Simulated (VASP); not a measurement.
# MgCd3 (Fm-3m) in VASP: notebook

Runs on MgCd3. Level: PBEsol+D3(BJ). Tasks: single point.

All numbers are computed with VASP 6.6.1; they aren't measurements. Logs are shortened: lines on timing, memory, paths and dates and some standing lists are left out, and cuts for length are marked.

### Step 1. The structure

Symmetry: Fm-3m, No. 225, cubic system. Conventional cell: a = 7.081 Å, b = 7.081 Å, c = 7.081 Å, α = 90.00°, β = 90.00°, γ = 90.00°. Mg (site symmetry m-3m) is surrounded by 8 Cd at 3.07 Å. Around Cd (site symmetry m-3m) lie 8 Cd at 3.07 Å. Cd (site symmetry -43m) is surrounded by 4 Mg at 3.07 Å and 4 Cd at 3.07 Å.

The cell comes from a database or a generator and needn't be the stable form of this composition.

### Step 2. Single point, PBEsol+D3(BJ)

INCAR

```
PREC = Accurate
ENCUT = 520
EDIFF = 1E-6
ISMEAR = 1
SIGMA = 0.15
LREAL = False
LASPH = True
NELM = 100
ALGO = Normal
ISIF = 2
LWAVE = False
LCHARG = False
GGA = PS
IVDW = 12
NBANDS = 27
```

KPOINTS

```
regular mesh
0
Gamma
  5 5 5
```

POSCAR

```
MgCd3
1.0
    0.0000000000      3.5403250000      3.5403250000
    3.5403250000      0.0000000000      3.5403250000
    3.5403250000      3.5403250000      0.0000000000
Mg Cd
1 3
Direct
    0.5000000000      0.5000000000      0.5000000000
    0.0000000000      0.0000000000      0.0000000000
    0.2500000000      0.2500000000      0.2500000000
    0.7500000000      0.7500000000      0.7500000000
```

Potentials or basis: VASP PAW PBE potentials, release 64 (Mg, Cd).

The run is started by

```bash
$ cat potpaw_PBE.64/Mg/POTCAR potpaw_PBE.64/Cd/POTCAR > POTCAR
$ mpirun -np 1 vasp_std > vasp.out
```

OUTCAR:

```text
PREC = Accurate
   ENCUT = 520
   EDIFF = 1E-6
   ISMEAR = 1
   LREAL = False
   LASPH = True
   NELM = 100
   ISIF = 2
   GGA = PS
   IVDW = 12
 IVDW          = 12

 ion  position               nearest neighbor table
   1  0.500  0.500  0.500-   3 3.07   3 3.07   3 3.07   3 3.07   4 3.07   4 3.07   4 3.07   4 3.07
                             2 3.54   2 3.54   2 3.54   2 3.54   2 3.54   2 3.54
   2  0.000  0.000  0.000-   4 3.07   4 3.07   4 3.07   3 3.07   4 3.07   3 3.07   3 3.07   3 3.07
                             1 3.54   1 3.54   1 3.54   1 3.54   1 3.54   1 3.54
   3  0.250  0.250  0.250-   2 3.07   2 3.07   2 3.07   1 3.07   2 3.07   1 3.07   1 3.07   1 3.07
                             4 3.54   4 3.54   4 3.54   4 3.54   4 3.54   4 3.54
   4  0.750  0.750  0.750-   1 3.07   1 3.07   1 3.07   1 3.07   2 3.07   2 3.07   2 3.07   2 3.07
                             3 3.54   3 3.54   3 3.54   3 3.54   3 3.54   3 3.54

  LATTYP: Found a face centered cubic cell.
 ALAT       =     7.0806500000

  Lattice vectors:

 A1 = (   0.0000000000,   3.5403250000,   3.5403250000)
 A2 = (   3.5403250000,   0.0000000000,   3.5403250000)
 A3 = (   3.5403250000,   3.5403250000,   0.0000000000)

Analysis of symmetry for initial positions (statically):
=====================================================================
 Subroutine PRICEL returns:
 Original cell was already a primitive cell.

 Routine SETGRP: Setting up the symmetry group for a
 face centered cubic supercell.

 Subroutine GETGRP returns: Found 48 space group operations
[... 9 lines left out ...]

 Routine SETGRP: Setting up the symmetry group for a
 face centered cubic supercell.

 Subroutine GETGRP returns: Found 48 space group operations
[... 11 lines left out ...]
                                     Primitive cell

  volume of cell :      88.7482

  direct lattice vectors                    reciprocal lattice vectors
     0.000000000  3.540325000  3.540325000    -0.141229972  0.141229972  0.141229972
     3.540325000  0.000000000  3.540325000     0.141229972 -0.141229972  0.141229972
     3.540325000  3.540325000  0.000000000     0.141229972  0.141229972 -0.141229972

  length of vectors
     5.006775630  5.006775630  5.006775630     0.244617487  0.244617487  0.244617487

  position of ions in fractional coordinates (direct lattice)
     0.500000000  0.500000000  0.500000000
     0.000000000  0.000000000  0.000000000
     0.250000000  0.250000000  0.250000000
     0.750000000  0.750000000  0.750000000

  ion indices of the primitive-cell ions
   primitive index   ion index
                 1           1
                 2           2
                 3           3
                 4           4

----------------------------------------------------------------------------------------

 KPOINTS: regular mesh

Automatic generation of k-mesh.
 Grid dimensions read from file:
 generate k-points for:    5    5    5

 Generating k-lattice:

  Cartesian coordinates                     Fractional coordinates (reciprocal lattice)
    -0.028245994  0.028245994  0.028245994     0.200000000  0.000000000  0.000000000
     0.028245994 -0.028245994  0.028245994     0.000000000  0.200000000  0.000000000
     0.028245994  0.028245994 -0.028245994     0.000000000  0.000000000  0.200000000

  Length of vectors
     0.048923497  0.048923497  0.048923497

  Shift w.r.t. Gamma in fractional coordinates (k-lattice)
     0.000000000  0.000000000  0.000000000

 Subroutine IBZKPT returns following result:
 ===========================================

 Found     10 irreducible k-points:

 Following reciprocal coordinates:
            Coordinates               Weight
  0.000000  0.000000  0.000000      1.000000
  0.200000  0.000000  0.000000      8.000000
  0.400000  0.000000  0.000000      8.000000
  0.200000  0.200000  0.000000      6.000000
  0.400000  0.200000  0.000000     24.000000
 -0.400000  0.200000  0.000000     24.000000
 -0.200000  0.200000  0.000000     12.000000
  0.400000  0.400000  0.000000      6.000000
 -0.400000  0.400000  0.000000     12.000000
 -0.400000  0.400000  0.200000     24.000000
   k-points           NKPTS =     10   k-points in BZ     NKDIM =     10   number of bands    NBANDS=     27
   number of dos      NEDOS =    301   number of ions     NIONS =      4
   total plane-waves  NPLWV =  64000
   dimension x,y,z NGX =    40 NGY =   40 NGZ =   40
   dimension x,y,z NGXF=    80 NGYF=   80 NGZF=   80
   ions per type =               1   3
   NGX,Y,Z   is equivalent  to a cutoff of  13.28, 13.28, 13.28 a.u.
   NGXF,Y,Z  is equivalent  to a cutoff of  26.56, 26.56, 26.56 a.u.
 SYSTEM =  unknown system
   PREC   = accura    normal or accurate (medium, high low for compatibility)
   ISTART =      0    job   : 0-new  1-cont  2-samecut
   ICHARG =      2    charge: 1-file 2-atom 10-const
   ISPIN  =      1    spin polarized calculation?
   LNONCOLLINEAR =      F non collinear calculations
   LSORBIT =      F    spin-orbit coupling
   LASPH  =      T    aspherical Exc in radial PAW
   ENCUT  =  520.0 eV  38.22 Ry    6.18 a.u.   9.31  9.31  9.31*2*pi/ulx,y,z
   NELM   =    100;   NELMIN=  2; NELMDL= -5     # of ELM steps
   EDIFF  = 0.1E-05   stopping-criterion for ELM
   LREAL  =      F    real-space projection
   EDIFFG = 0.1E-04   stopping-criterion for IOM
   NSW    =      0    number of steps for IOM
   IBRION =     -1    ionic relax: 0-MD 1-quasi-New 2-CG
   NFREE  =      0    steps in history (QN), initial steepest desc. (CG)
   ISIF   =      2    stress and relaxation
   ISYM   =      2    0-nonsym 1-usesym 2-fastsym
   POTIM  = 0.5000    time-step for ionic-motion
   TEBEG  =    0.0;   TEEND  =   0.0 temperature during run
   PSTRESS=    0.0 pullay stress
   NELECT =      38.0000    total number of electrons
   NUPDOWN=      -1.0000    fix difference up-down
   EMIN   =  10.00;   EMAX   =-10.00  energy-range for DOS
   EFERMI =   0.00;   METHOD = LEGACY
   ISMEAR =     1;   SIGMA  =   0.15  broadening in eV -4-tet -1-fermi 0-gaus
   EFERMI_NEDOS =   21; number of points for ismear=-14 and -15
   IALGO  =     38    algorithm
   IMIX   =      4    mixing-type and parameters
     AMIX     =   0.40;   BMIX     =  1.00
     AMIX_MAG =   1.60;   BMIX_MAG =  1.00
  volume/ion in A,a.u.               =      22.19       149.73
  Fermi-wavevector in a.u.,A,eV,Ry     =   1.233908  2.331749 20.715275  1.522530
  Thomas-Fermi vector in A             =   2.368620
   LORBIT       =      0    0 simple, 1 ext, 2 COOP (PROOUT), +10 PAW based schemes
   GGA     = PS    functional components
   LHFCALC =     F    Hartree Fock is set to
   AEXX    =    0.0000 exact exchange contribution
   IVDW    =    12    specifies the selected vdW correction
   LEPSILON=     F    determine dielectric tensor
   LRPA    =     F    only Hartree local field effects (RPA)
 non-spin polarized calculation
 Methfessel and Paxton  Order N= 1 SIGMA  =   0.15
  energy-cutoff  :      520.00
  volume of cell :       88.75
 maximum number of plane-waves:      2421
 NGX is ok and might be reduce to    40
   NGX = 19   NGY = 19   NGZ = 19

 number of electron      38.0000002 magnetization

 Free energy of the ion-electron system (eV)
  ---------------------------------------------------
  ext. energy  EPLUGINS =         0.00000000
  ---------------------------------------------------
  free energy    TOTEN  =        -5.36006734 eV

  energy without entropy =       -5.36176197  energy(sigma->0) =       -5.36063222

 E-fermi :   2.5403     XC(G=0): -10.4684

 val. band max:        2.5316232857   @ k =   0.4000   0.4000   0.0000
 cond. band min:       2.5905561768   @ k =   0.2000   0.2000   0.0000
 fundamental gap:      0.0589328911
 Fermi energy:         2.5402529213

 k-point     1 :       0.0000    0.0000    0.0000
  band No.  band energies     occupation
      1      -6.6974      2.00000
      2      -6.6974      2.00000
      3      -6.4579      2.00000
      4      -6.4579      2.00000
      5      -6.4579      2.00000
      6      -6.4119      2.00000
[... 19 lines left out ...]
     26       6.1878      0.00000
     27       6.1878      0.00000

 k-point     2 :       0.2000    0.0000    0.0000
  band No.  band energies     occupation
      1      -6.6346      2.00000
      2      -6.6346      2.00000
      3      -6.5814      2.00000
      4      -6.5346      2.00000
      5      -6.5346      2.00000
      6      -6.3111      2.00000
[... 19 lines left out ...]
     26       6.3714      0.00000
     27       8.6368      0.00000

 k-point     3 :       0.4000    0.0000    0.0000
  band No.  band energies     occupation
      1      -6.5998      2.00000
      2      -6.5998      2.00000
      3      -6.5669      2.00000
      4      -6.4752      2.00000
      5      -6.4752      2.00000
      6      -6.2119      2.00000
[... 19 lines left out ...]
     26       8.5848      0.00000
     27      11.4464      0.00000

 k-point     4 :       0.2000    0.2000    0.0000
  band No.  band energies     occupation
      1      -6.6498      2.00000
      2      -6.6170      2.00000
      3      -6.5845      2.00000
      4      -6.5845      2.00000
      5      -6.4734      2.00000
      6      -6.4184      2.00000
[... 19 lines left out ...]
     26       7.7581      0.00000
     27       7.7581      0.00000
[... 96 lines left out ...]
      4      -6.5924      2.00000
      5      -6.4281      2.00000
      6      -6.2389      2.00000
[... 19 lines left out ...]
     26      10.9205      0.00000
     27      10.9993      0.00000

 k-point     9 :      -0.4000    0.4000    0.0000
  band No.  band energies     occupation
      1      -6.6608      2.00000
      2      -6.6245      2.00000
      3      -6.6196      2.00000
      4      -6.5980      2.00000
      5      -6.3123      2.00000
      6      -6.2776      2.00000
[... 19 lines left out ...]
     26      10.7417      0.00000
     27      11.8643      0.00000

 k-point    10 :      -0.4000    0.4000    0.2000
  band No.  band energies     occupation
      1      -6.6505      2.00000
      2      -6.6132      2.00000
      3      -6.5797      2.00000
      4      -6.5670      2.00000
      5      -6.4240      2.00000
      6      -6.2923      2.00000
[... 19 lines left out ...]
     26       9.5292      0.00000
     27      10.9484      0.00000

------------------------ aborting loop because EDIFF is reached ----------------------------------------

 Edisp (eV)   -1.45894

 E8    (eV) :    -0.9742

  FORCE on cell =-STRESS in cart. coord.  units (eV):
  Direction    XX          YY          ZZ          XY          YZ          ZX
  --------------------------------------------------------------------------------------
  -------------------------------------------------------------------------------------
  Total      -3.17856    -3.17856    -3.17856     0.00000     0.00000     0.00000
  in kB     -57.38286   -57.38286   -57.38286     0.00000     0.00000     0.00000
  external pressure =      -57.38 kB  Pullay stress =        0.00 kB

 VOLUME and BASIS-vectors are now :
 -----------------------------------------------------------------------------
  energy-cutoff  :      520.00
  volume of cell :       88.75
      direct lattice vectors                 reciprocal lattice vectors
     0.000000000  3.540325000  3.540325000    -0.141229972  0.141229972  0.141229972
     3.540325000  0.000000000  3.540325000     0.141229972 -0.141229972  0.141229972
     3.540325000  3.540325000  0.000000000     0.141229972  0.141229972 -0.141229972

 POSITION                                       TOTAL-FORCE (eV/Angst)
 -----------------------------------------------------------------------------------
      3.54033      3.54033      3.54033        -0.000000     -0.000000      0.000000
      0.00000      0.00000      0.00000        -0.000000     -0.000000      0.000000
      1.77016      1.77016      1.77016        -0.000000     -0.000000     -0.000000
      5.31049      5.31049      5.31049         0.000000      0.000000      0.000000
 -----------------------------------------------------------------------------------
    total drift:                               -0.000000     -0.000000      0.000000

  FREE ENERGIE OF THE ION-ELECTRON SYSTEM (eV)
  ---------------------------------------------------
  free  energy   TOTEN  =        -6.8190056318 eV

  energy  without entropy=       -6.8207002626  energy(sigma->0) =       -6.81957051
```

Run time: 33 s. Hardware: 1 thread of Intel Xeon 6975P-C, shared host; peak memory 0.24 GiB.

What came out:

```
Free energy                : -6.8190 eV
Pressure                   : -5.7 GPa
Band gap on the k mesh     : none (metal or under the smearing width)
Dispersion energy per atom : -0.365 eV
```

Levels at points of the mesh, in eV from the Fermi level:
```tsv
k point	band 15	band 16	band 17	band 18	band 19	band 20	band 21	band 22	band 23	band 24
(0.00, 0.00, 0.00)	-8.30	-8.27	1.18	1.65	1.65	1.65	2.01	2.50	2.50	2.50
```

Caveat: three body term missing; the PAW data sets were made with another functional, which shifts forces and pressure a little; pairwise dispersion overbinds metals, which lowers pressure and volume.

[end of part 1 of 2]
